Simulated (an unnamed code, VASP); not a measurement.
# Cross-check of Ru (Ruthenium) between VASP and the unnamed code, part 2 of 2

One calculation is typed for both programs; each brings its own data sets. How far apart do they land? The cell is taken from a series of runs on this material, whose earlier steps may have relaxed, scaled, displaced or heated it; both programs get it as it stands.

VASP 6.6.1 and the unnamed code.

So far: Set-up; VASP: zone-centre phonons, PBEsol.

## Step 3: unnamed code: zone-centre phonons, PBEsol

Level of this step: the unnamed code beside VASP: Kohn-Sham DFT, plane waves, PBEsol (unnamed code).

The unnamed code runs on its PAW soft_1 files.

The same cell, functional, mesh and smearing now go to the unnamed code, which takes its cutoff from its data sets.

input.yaml

```yaml
crystal:
  lattice:
    - [2.6687909808, 0.0, 0.0]
    - [-1.3343954904, 2.3112407867, 0.0]
    - [0.0, 0.0, 4.4192676437]
  atoms:
    - { symbol: Ru, position: [0.3333333518, 0.6666666482, 0.25] }
    - { symbol: Ru, position: [0.6666666482, 0.3333333518, 0.75] }
kpoints:
  mp_grid: { grid: [18, 18, 12] }
hamiltonian:
  xc: pbesol
  pseudopotentials: { kind: paw, paw: { folder: soft_1 }, xc_functional: pbe }
scf:
  occupations: { method: methfessel_paxton, width: 0.2 }
output:
  eigenvalues: true
phonons:
  method: dfpt
```

Command:

```
> dft run input.yaml --threads 4 --pin off --max-ram 10240MiB --backend cpu --events-out ev --progress --plain --runs-dir out
```

Numbers of over 12 decimals in the logs are rounded to 6 here.

Log:

```text
zone centre: on kpoints.mp_grid the ground state, and the responses unless they are solved on pairs of k-points, stand on 637 of the mesh's 3888 k-points, reduced under 4 symmetry operations, with k and −k counted as one. Each operation leaves every solved displacement unchanged or reverses it
Engine: dft, x86_64-unknown-linux-gnu
Pseudopotentials: kind: paw
Pseudopotential: Ru, paw, valence charge 16, recommended cutoff 420 eV (normal), soft_1/Ru.paw
Functional definition: PBEsol
  exchange = pbesol_x
  correlation = pbesol_c
Crystal: 2 atoms, lattice volume = 27.259 Å³
Basis set: ecut = 420 eV, 549 PW (Γ), exchange–correlation on 36×36×60 points (8 copies of the dense FFT grid, shifted against one another)
Bands: 20, of which v1, the nominal top of the filled ones, is band 16 counted from 1 (15 counted from 0)
Symmetry: 24 space group operations
k-points: 637 of 3888 (irreducible under 4 space group operations, time reversal used)
Non-local potential: Ru, projectors of the file, l = 0: 3, l = 1: 2, l = 2: 2, l = 3: 1
PAW form: soft (Blöchl's): semilocal exchange-correlation on the pseudo side does not see the compensation charge
PAW frozen core: Ru, regenerated for the run's functional, and the local potential with it (the file was generated under x = pbe(κ = 0.804, μ = 0.219515), c = pbe(β = 0.066725))
PAW one-centre angular grid: Ru, 590 points (default); XC on 64 Gauss nodes
Initial density: superposition of atomic densities (chi_scale 0.1, normalization cell)
Initial wavefunctions: pseudopotential atomic-orbital guess
Functional: x = pbesol(κ = 0.804, μ = 0.123457), c = pbesol(β = 0.046)
SCF iter   1: F=—  HF=-11634.516149 eV  |F-HF|=—  |Δ(HF+E_count)|=         —  Δρ=1.31e-1  dr2=4.50e0  ethr=3.10e-3  ⟨swp⟩=5.0  Hψ=111418  notcnv=0  defer=72
automatic band count: the SCF goes on with 24 bands, as 20 were too few: they end inside the smearing window of the response
preconditioner: auto → none  [metal: Δε(μ)=0.011 eV  Ē_g=11.477 eV  σ=0.200 eV  W_gap=0.05  n_scr=8 (ndim 8)  ℏωp=28.4 eV  f_vac=0.000  D(μ)=1.53/eV (n_scr^D=22)  sad-step TF]
SCF iter   2: F=—  HF=-11633.494272 eV  |F-HF|=—  |Δ(HF+E_count)|=    1.02e0  S|Δr|=    0.00e0  Δρ=7.43e-2  dr2=1.45e0  ethr=3.10e-3  ⟨swp⟩=2.8  Hψ=30115  notcnv=0  defer=1676
SCF iter   3: F=—  HF=-11633.019328 eV  |F-HF|=—  |Δ(HF+E_count)|=   4.75e-1  S|Δr|=    0.00e0  Δρ=4.03e-3  dr2=2.19e-3  ethr=3.10e-3  ⟨swp⟩=2.1  Hψ=22547  notcnv=0  defer=1676
SCF iter   4: F=—  HF=-11633.020769 eV  |F-HF|=—  |Δ(HF+E_count)|=   1.44e-3  S|Δr|=    0.00e0  Δρ=3.56e-4  dr2=1.93e-5  ethr=6.83e-6  ⟨swp⟩=2.6  Hψ=30443  notcnv=0  defer=1549
SCF iter   5: F=—  HF=-11633.020774 eV  |F-HF|=—  |Δ(HF+E_count)|=   5.37e-6  S|Δr|=    0.00e0  Δρ=4.65e-5  dr2=3.95e-7  ethr=6.04e-8  ⟨swp⟩=2.6  Hψ=23809  notcnv=0  defer=1549
SCF iter   6: F=—  HF=-11633.020773 eV  |F-HF|=—  |Δ(HF+E_count)|=   5.96e-7  S|Δr|=    0.00e0  Δρ=5.56e-6  dr2=5.61e-9  ethr=1.23e-9  ⟨swp⟩=2.4  Hψ=22196  notcnv=0  defer=1549
SCF iter   7: F=—  HF=-11633.020773 eV  |F-HF|=—  |Δ(HF+E_count)|=   2.08e-9  S|Δr|=    0.00e0  Δρ=1.75e-6  dr2=4.69e-10  ethr=1.75e-11  ⟨swp⟩=2.5  Hψ=24102  notcnv=0  defer=1549
SCF iter   8: F=-11633.020773 eV  HF=-11633.020773 eV  |F-HF|=0.00e0  |Δ(HF+E_count)|=  1.93e-10  S|Δr|=    0.00e0  Δρ=1.29e-7  dr2=3.28e-12  ethr=1.00e-12  ⟨swp⟩=9.0  Hψ=85224  notcnv=0
SCF 1 converged in 8 iterations: F = -11633.020773 eV  dr2 = 3.28e-12
  greatest PAW one-centre occupation: 1.000 electrons in one spin orbital (limit 2), on the Ru atom at site 1 (counted from 0), in its partial waves of l = 0
DFPT response loops at Γ: preconditioner auto → Kerker (q_TF=auto, 2.802 Å⁻¹) (partly filled bands, converged f_vac=0.000); β = 1.00, the filter's whole step (`scf.mixing.beta` (0.50) is not read by the response loops under this deck's `scf.mixing.preconditioner`; to damp them name `kerker` or `kerker_dos`, under which they read `scf.mixing.beta`, and type it under 1.00, their step now; both keys bind the ground state too); Broyden in place of MSR1
SCF converged after 8 iterations
Stability not checked: this state was not tested for a lower state beside it, because cold or Methfessel-Paxton smearing, or corrected tetrahedra, fill the levels in a way that the test cannot read (fill_not_monotonic; see scf.lower_state_search)
Free energy (F): -11633.020773 eV
Harris-Foulkes:  -11633.020773 eV  (|F-HF|=0.00e0)
Internal energy: -11633.021789 eV  (E = F + TS)
E sigma→0 (E₀):  -11633.021027 eV
Entropy (-TS):   0.001015 eV (0.508 meV/atom)
Fermi energy:    23.066235 eV
Step filling:    the computed levels leave a gap of 0.0000 eV = 0.0 smearing widths at the electron count; against every level under it full and every level over it empty, smearing changes F+E_penalty+E_count by +0.846 meV and its σ→0 estimate by +0.592 meV
--- Per-component energies (eV) ---
  E_band       = -119.530079
  E_kinetic    = 919.470441
  E_local      = -2547.407272  (includes V_loc(G=0)·N_el)
  E_nonlocal   = 828.440746
  E_hartree    = 841.011346
  E_xc         = -338.198960
  E_vxc        = -429.049206  (∫ρ·V_xc dr)
  E_paw        = -6879.822810  (= ΣΔE_a)
  E_vpaw       = -573.008761  (= ΣTr[D̂ρ^β])
  E_aug_tail   = 0.001177  (compensation charges beyond the density's cutoff)
  E_ewald      = -4457.023049
  E_core_change = 0.506593  (= ΣΔE_core)
  E_smearing   = 0.001015  (= −TS)
  E_closure    = -0.000000  (closes the sum)
  Σ components = -11633.020773   (vs F -11633.020773, Δ=0.00e0)
--- Band table (eV; the first three rows and the last of 637) ---
  k-point 0: bands = [... 12 lower, 20.5131, 21.0924, 21.0924, 22.0307, 22.0307, 23.7875, 24.2689, 24.2689, ... 4 higher]
  k-point 1: bands = [... 12 lower, 20.4864, 21.0586, 21.0586, 22.1099, 22.1099, 23.5432, 24.2646, 24.2646, ... 4 higher]
  k-point 2: bands = [... 12 lower, 20.4277, 20.9653, 20.9653, 22.3222, 22.3222, 22.9125, 24.2426, 24.2426, ... 4 higher]
  k-point 636: bands = [... 12 lower, 20.4311, 20.4311, 21.7662, 21.7662, 24.7289, 24.7289, 28.1960, 28.1960, ... 4 higher]
--- Phonons (Γ-DFPT): 2 representative perturbations + reference, on 637 of 3888 k-points (Σ response iterations 6) ---
  k mesh reduced under 4 symmetry operations, with k and −k counted as one. Each operation leaves every solved displacement unchanged or reverses it
  ASR residual: 8.886e-5 → 0.000e0 eV/Å²; symmetrization residual: 6.342e-13 eV/Å²
  ASR residual per site (eV/Å²): 8.89e-5 8.89e-5
  Γ frequencies (cm⁻¹): 0.00 0.00 0.00 188.29 188.29 213.64
  non-analytic LO–TO correction: not included (Born effective charges unavailable; polar crystals: no LO–TO splitting at Γ)
```

The job ended after 61 s (4 threads of Intel Xeon at 2.50GHz (Skylake/Cascade Lake), shared host; peak memory 1.3 GiB).

## Step 4: Differences

Known differences besides the potentials themselves: the data sets hold 32 valence electrons in the unnamed code (on its PAW soft_1 files) and 28 in VASP; the cutoff is 420 eV in the unnamed code and 500 eV in VASP; the unnamed code makes its cores anew for this functional, VASP keeps those of its PBE data sets. Total energies have different zeros and are not compared.

Both answers:

```csv
quantity,unnamed code,VASP,difference
optical mode 1 to 2 (cm⁻¹),188.3,188.3,+0.02 %
optical mode 3 (cm⁻¹),213.6,213.3,+0.14 %
```

Modes are paired by rising frequency, not by their patterns, so a pair may set unlike modes beside each other; they are those without the splitting of longitudinal modes.

## Step 5: What came out

| Item | Value |
| --- | --- |
| r.m.s. difference of the optical zone-centre modes, each program's sorted by frequency (zone-centre phonons, PBEsol) | 0.18 cm⁻¹ |

**Reading.** The r.m.s. difference of the optical zone-centre modes, each program's sorted by frequency is 0.18 cm⁻¹ (zone-centre phonons, PBEsol). The data sets hold unlike numbers of valence electrons (32 in the unnamed code and 28 in VASP), so part of the differences may come from the potentials. How closely two codes agree says nothing of how well the functional describes the real material.

[Lines on the potential files, build, host, timing and source positions are cut from VASP's logs without a mark.]

[Logs are printed without paths, hosts, clocks, repeated set-up lines and the standing remarks that a program may print on its own settings, such as how far it seeks lower states.]

[Hosts, paths, dates, database ids (printed as entryN), source tags and the programs' standing remarks are cut or masked in the printed files.]

[VASP runs that did not converge can be left out without a line of their own.]
